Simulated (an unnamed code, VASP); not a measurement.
# YSi2Ir2: VASP beside the unnamed code, part 2 of 2

Wanted: the spread between two codes on one cell, functional and k mesh. The cell is taken from a series of VASP runs on this material, whose earlier steps may have relaxed, scaled or displaced it; both programs get it as it stands.

VASP 6.6.1 and the unnamed code.

So far: Set-up; the unnamed code: relaxation of cell and atoms, PBEsol, spin-orbit coupling.

### 3. VASP: relaxation of cell and atoms, PBEsol, spin-orbit coupling

Level of this step: PBEsol, spin-orbit coupling; plane waves and PAW (Ir, Y_sv, Si) (VASP).

The same cell, functional, mesh and smearing now go to VASP, with its own data sets and cutoff.

Lines of VASP's logs that name or quote its potential files are left out.

Contents of INCAR:

```
SYSTEM = YSi2Ir2
PREC = Accurate
ENCUT = 450
EDIFF = 1E-06
NELM = 100
ISMEAR = 1
SIGMA = 0.15
LREAL = .FALSE.
ALGO = Normal
GGA = PS
LNONCOLLINEAR = .TRUE.
MAGMOM = 0 0 0 0 0 0 0 0 0 0 0 0 0 0 0
NBANDS = 48
GGA_COMPAT = .FALSE.
LASPH = .TRUE.
LSORBIT = .TRUE.
LMAXMIX = 4
LORBIT = 11
LWAVE = .FALSE.
LCHARG = .FALSE.
KPAR = 8
IBRION = 2
NSW = 50
ISIF = 3
EDIFFG = -0.006
```

Contents of POSCAR:

```
YSi2Ir2
1.0
   -2.0196891989      2.0196891989      4.9570074203
    2.0196891989     -2.0196891989      4.9570074203
    2.0196891989      2.0196891989     -4.9570074203
Ir Y Si
2 1 2
Direct
    0.2500000000      0.7500000000      0.5000000000
    0.7500000000      0.2500000000      0.5000000000
    0.0000000000      0.0000000000      0.0000000000
    0.3791742794      0.3791742794      0.0000000000
    0.6208257206      0.6208257206      0.0000000000
```

Contents of KPOINTS:

```
Automatic mesh
0
Gamma
8 8 8
0 0 0
```

PAW data sets: Ir, Y_sv and Si (PBE family, release 64).

The run is started by

```sh
mpirun -np 8 vasp_ncl
```

Numbers of over 12 decimals in the logs are rounded to 6 here.

The log of the run:

```text
[banner, memory and clock lines left out]
running    8 mpi-ranks, on    1 nodes
 distrk:  each k-point on    1 cores,    8 groups
 distr:  one band on    1 cores,    1 groups

 POSCAR found type information on POSCAR IrY Si
 POSCAR found :  3 types and       5 ions
|                                                                             |
|           W    W    AA    RRRRR   N    N  II  N    N   GGGG   !!!           |
|           W    W   A  A   R    R  NN   N  II  NN   N  G    G  !!!           |
|           W    W  A    A  R    R  N N  N  II  N N  N  G       !!!           |
|           W WW W  AAAAAA  RRRRR   N  N N  II  N  N N  G  GGG   !            |
|           WW  WW  A    A  R   R   N   NN  II  N   NN  G    G                |
|           W    W  A    A  R    R  N    N  II  N    N   GGGG   !!!           |
|                                                                             |
|     For optimal performance we recommend to set                             |
|       NCORE = 2 up to number-of-cores-per-socket                            |
|     NCORE specifies how many cores store one orbital (NPAR=cpu/NCORE).      |
|     This setting can greatly improve the performance of VASP for DFT.       |
|     The default, NCORE=1 might be grossly inefficient on modern             |
|     multi-core architectures or massively parallel machines. Do your        |
|     Unfortunately you need to use the default for GW and RPA                |
|     calculations (for HF NCORE is supported but not extensively tested      |
|     yet).                                                                   |
|                                                                             |

|                                                                             |
|               ----> ADVICE to this user running VASP <----                  |
|                                                                             |
|     You enforced a specific xc type in the INCAR file but a different       |
|     [... a line on the potential file left out ...]
|     I HOPE YOU KNOW WHAT YOU ARE DOING!                                     |
|                                                                             |

 LDA part: xc-table for (Slater+PW92), standard interpolation
 POSCAR, INCAR and KPOINTS ok, starting setup
 FFT: planning ... GRIDC
 FFT: planning ... GRID_SOFT
 FFT: planning ... GRID
 WAVECAR not read
 entering main loop
       N       E                     dE             d eps       ncg     rms          rms(c)
DAV:   1     0.265459963359E+03    0.26546E+03   -0.15130E+04  5664   0.133E+03
DAV:   2    -0.215461571245E+02   -0.28701E+03   -0.27239E+03  5664   0.395E+02
DAV:   3    -0.452602753648E+02   -0.23714E+02   -0.22690E+02  8336   0.963E+01
DAV:   4    -0.467028767226E+02   -0.14426E+01   -0.14346E+01  8968   0.222E+01
DAV:   5    -0.467414868527E+02   -0.38610E-01   -0.38570E-01  8552   0.305E+00    0.403E+01
DAV:   6    -0.447555774078E+02    0.19859E+01   -0.81355E+00  8520   0.245E+01    0.208E+01
DAV:   7    -0.444275162231E+02    0.32806E+00   -0.18701E+00  8720   0.103E+01    0.146E+01
DAV:   8    -0.443640688762E+02    0.63447E-01   -0.39931E-01  8712   0.448E+00    0.590E+00
DAV:   9    -0.443507798042E+02    0.13289E-01   -0.11359E-01  8600   0.283E+00    0.131E+00
DAV:  10    -0.443441211156E+02    0.66587E-02   -0.44174E-02  8416   0.176E+00    0.411E-01
DAV:  11    -0.443440344977E+02    0.86618E-04   -0.17050E-03  7528   0.258E-01    0.144E-01
DAV:  12    -0.443440317094E+02    0.27882E-05   -0.17841E-04  7640   0.809E-02    0.960E-02
DAV:  13    -0.443440331466E+02   -0.14372E-05   -0.12697E-05  8408   0.248E-02    0.205E-02
DAV:  14    -0.443440327830E+02    0.36366E-06   -0.57526E-06  7272   0.117E-02
   1 F= -.44344033E+02 E0= -.44342634E+02  d E =-.443440E+02  mag=    -0.0000     0.0000     0.0000
 curvature:   0.00 expect dE= 0.000E+00 dE for cont linesearch  0.000E+00
 trial: gam= 0.00000 g(F)=  0.127E-06 g(S)=  0.730E-05 ort = 0.000E+00 (trialstep = 0.100E+01)
 search vector abs. value=  0.743E-05
 reached required accuracy - stopping structural energy minimisation
```

From OUTCAR (step 3):

```text
ion  position               nearest neighbor table
   1  0.250  0.750  0.500-   4 2.39   5 2.39   4 2.39   5 2.39   2 2.86   2 2.86   2 2.86   2 2.86
                             3 3.20   3 3.20   3 3.20   3 3.20
   2  0.750  0.250  0.500-   4 2.39   5 2.39   4 2.39   5 2.39   1 2.86   1 2.86   1 2.86   1 2.86
                             3 3.20   3 3.20   3 3.20   3 3.20
   3  0.000  0.000  0.000-   5 3.10   5 3.10   5 3.10   4 3.10   5 3.10   4 3.10   4 3.10   4 3.10
                             1 3.20   2 3.20   2 3.20   1 3.20   2 3.20   1 3.20   1 3.20   2 3.20
   4  0.379  0.379  0.000-   1 2.39   2 2.39   1 2.39   2 2.39   5 2.40   3 3.10   3 3.10   3 3.10
                             3 3.10
   5  0.621  0.621  0.000-   1 2.39   2 2.39   1 2.39   2 2.39   4 2.40   3 3.10   3 3.10   3 3.10
                             3 3.10

  LATTYP: Found a body centered tetragonal cell.
 ALAT       =     4.0393783978
 C/A-ratio  =     2.4543416992

 Subroutine GETGRP returns: Found 16 space group operations
 (whereof 16 operations were pure point group operations)

The static configuration has the point symmetry D_4h.

 Found     59 irreducible k-points:

   k-points           NKPTS =     59   k-points in BZ     NKDIM =     59   number of bands    NBANDS=     48

   dimension x,y,z NGX =    40 NGY =   40 NGZ =   40
   dimension x,y,z NGXF=    80 NGYF=   80 NGZF=   80

   ENCUT  =  450.0 eV  33.07 Ry    5.75 a.u.   9.90  9.90  9.90*2*pi/ulx,y,z

   NELECT =      37.0000    total number of electrons

 k-points in reciprocal lattice and weights: Automatic mesh
   0.00000000  0.00000000  0.00000000       0.002
   0.12500000  0.00000000  0.00000000       0.016
   0.25000000  0.00000000  0.00000000       0.016
   0.37500000  0.00000000 -0.00000000       0.016
   0.50000000  0.00000000  0.00000000       0.008
   0.12500000  0.12500000  0.00000000       0.016
   0.25000000  0.12500000 -0.00000000       0.031
   0.37500000  0.12500000 -0.00000000       0.031
   0.50000000  0.12500000 -0.00000000       0.031
[...]
-0.37500000 -0.37500000  0.37500000       0.004
   0.50000000  0.50000000  0.50000000       0.002

 average (electrostatic) potential at core
       1 -50.0463       2 -50.0463       3 -31.8796       4 -80.8059       5 -80.8059

 E-fermi :   8.3787

 k-point     1 :       0.0000    0.0000    0.0000
  band No.  band energies     occupation
    ...
     34       7.4164      1.00000
     35       7.5460      1.00000
     36       7.5460      1.00000
     37       7.7411      1.00000
     38       7.7411      1.00000
     39       9.0650     -0.00000
     40       9.0650     -0.00000
     41      10.6247     -0.00000
     42      10.6247     -0.00000
     43      10.7570     -0.00000
    ...

 k-point     2 :       0.1250    0.0000    0.0000
  band No.  band energies     occupation
    ...
     34       7.1801      1.00000
     35       7.3934      1.00000
     36       7.3934      1.00000
     37       7.7795      1.00000
     38       7.7795      1.00000
     39       9.1998     -0.00000
     40       9.1998     -0.00000
     41       9.8671     -0.00000
     42       9.8671     -0.00000
     43      10.4423     -0.00000
    ...

 k-point     3 :       0.2500    0.0000    0.0000
  band No.  band energies     occupation
    ...
     34       6.6439      1.00000
     35       7.1370      1.00000
     36       7.1370      1.00000
     37       8.0952      1.01120
     38       8.0952      1.01120
     39       8.8763     -0.00001
     40       8.8763     -0.00001
     41       9.9868     -0.00000
     42       9.9868     -0.00000
     43      10.4712     -0.00000
    ...

  Total       -0.0191160     -0.0191160     -0.0050903      0.0000000      0.0000000      0.0000000
  in kB       -0.3786682     -0.3786682     -0.1008333      0.0000000      0.0000000      0.0000000
  external PRESSURE =      -0.2860565 kB  Pullay stress =       0.0000000 kB

  energy-cutoff  :      450.00
  volume of cell :       80.88
      direct lattice vectors                 reciprocal lattice vectors
    -2.019689199  2.019689199  4.957007420     0.000000000  0.247562843  0.100867309
     2.019689199 -2.019689199  4.957007420     0.247562843  0.000000000  0.100867309
     2.019689199  2.019689199 -4.957007420     0.247562843  0.247562843  0.000000000

 POSITION                                       TOTAL-FORCE (eV/Angst)
 -----------------------------------------------------------------------------------
      2.01969      0.00000      2.47850         0.000000      0.000000      0.000000
      0.00000      2.01969      2.47850         0.000000      0.000000      0.000000
      0.00000      0.00000      0.00000         0.000000      0.000000      0.000000
      0.00000      0.00000      3.75914        -0.000000     -0.000000     -0.001147
      0.00000      0.00000      6.15488        -0.000000     -0.000000      0.001147
 -----------------------------------------------------------------------------------
    total drift:                                0.000000     -0.000000     -0.000000

  FREE ENERGIE OF THE ION-ELECTRON SYSTEM (eV)
  ---------------------------------------------------
  free  energy   TOTEN  =       -44.3440327830 eV

  energy  without entropy=      -44.3398372631  energy(sigma->0) =      -44.34263428

 reached required accuracy - stopping structural energy minimisation

 Spin-Orbit-Coupling matrix elements
 Ion:    1  E_soc:     -0.6765834
 Ion:    2  E_soc:     -0.6765834
 Ion:    3  E_soc:     -0.1014929
 Ion:    4  E_soc:     -0.0010639
 Ion:    5  E_soc:     -0.0010639

 total charge
# of ion       s       p       d       f       tot
--------------------------------------------------
    1        0.673   0.751   7.205   0.000   8.629
    2        0.673   0.751   7.205   0.000   8.629
    3        2.170   6.378   1.018   0.049   9.613
    4        0.732   0.933   0.000   0.000   1.665
    5        0.732   0.933   0.000   0.000   1.665
--------------------------------------------------
tot          4.979   9.747  15.427   0.049  30.201

 magnetization (x)
# of ion       s       p       d       f       tot
--------------------------------------------------
    1        0.000   0.000   0.000   0.000   0.000
    2        0.000   0.000   0.000   0.000   0.000
    3        0.000   0.000   0.000   0.000   0.000
    4       -0.000  -0.000   0.000   0.000  -0.000
    5       -0.000  -0.000   0.000   0.000  -0.000
--------------------------------------------------
tot          0.000  -0.000   0.000   0.000   0.000

 magnetization (y)
# of ion       s       p       d       f       tot
--------------------------------------------------
    1       -0.000   0.000  -0.000   0.000  -0.000
    2       -0.000   0.000  -0.000   0.000  -0.000
    3        0.000   0.000   0.000   0.000   0.000
    4        0.000   0.000   0.000   0.000   0.000
    5        0.000   0.000   0.000   0.000   0.000
--------------------------------------------------
tot         -0.000   0.000  -0.000   0.000  -0.000

 magnetization (z)
# of ion       s       p       d       f       tot
--------------------------------------------------
    1        0.000   0.000   0.000   0.000   0.000
    2        0.000   0.000   0.000   0.000   0.000
    3        0.000   0.000  -0.000   0.000  -0.000
    4        0.000   0.000   0.000   0.000   0.000
    5        0.000   0.000   0.000   0.000   0.000
--------------------------------------------------
tot          0.000   0.000  -0.000   0.000  -0.000

[... 3 further parts left out ...]
```

CONTCAR:

```
YSi2Ir2
   1.00000000000000
    -2.0196891989000001    2.0196891989000001    4.9570074203000001
     2.0196891989000001   -2.0196891989000001    4.9570074203000001
     2.0196891989000001    2.0196891989000001   -4.9570074203000001
  Ir              Y               Si
     2     1     2
Direct
     0.2500000000000000    0.7500000000000000    0.5000000000000000
     0.7500000000000000    0.2500000000000000    0.5000000000000000
     0.0000000000000000    0.0000000000000000    0.0000000000000000
     0.3791742793999973    0.3791742793999973    0.0000000000000000
     0.6208257206000027    0.6208257206000027    0.0000000000000000
```

This run has no spin polarisation. Its electron count is odd, so without a moment it is a metal by construction. The PAW data sets were made with PBE, which is usual practice but a small mismatch for other functionals. The run keeps the 16 symmetry operations of its start, so it cannot find a distortion of lower symmetry.

### 4. Side by side

Known differences besides the potentials themselves: spin-orbit coupling enters by fully relativistic files in the unnamed code and inside the spheres in VASP; both relaxations stop at a tolerance, which leaves soft axes loose, and VASP keeps its plane-wave basis; the data sets hold 53 valence electrons in the unnamed code (fully relativistic PAW (standard-fr) files) and 37 in VASP; the cutoff is 420 eV in the unnamed code and 450 eV in VASP; the unnamed code makes its cores anew for this functional, VASP keeps those of its PBE data sets; the unnamed code adds a Pulay correction to the stress that steers its cell, VASP none. Total energies have different zeros and are not compared.

Compared:

```tsv
quantity	unnamed code	VASP	difference
volume (Å³)	80.69	80.88	-0.24 %
edge a after relaxation, in the typed setting (Å)	5.719	5.721	-0.03 %
```

The walks stopped with 0.01 GPa left in the unnamed code and -0.03 GPa in VASP; each walk ends within a tolerance, so the volume difference is uncertain by about these residues over the bulk modulus, most in soft cells.

### 5. What came out

- difference in volume (relaxation of cell and atoms, PBEsol, spin-orbit coupling): -0.24 %

**Reading.** The difference in volume is -0.24 % (relaxation of cell and atoms, PBEsol, spin-orbit coupling), within the 1.2 % picked in this series as the mark of a large difference, as far as the stopping tolerances let one tell. How closely two codes agree says nothing of how well the functional describes the real material.

[Lines on the potential files, build, host, timing and source positions are cut from VASP's logs without a mark.]

[Logs are printed without paths, hosts, clocks, repeated set-up lines and the standing remarks that a program may print on its own settings, such as how far it seeks lower states.]

[Hosts, paths, dates, database ids (printed as entryN), source tags and the programs' standing remarks are cut or masked in the printed files.]
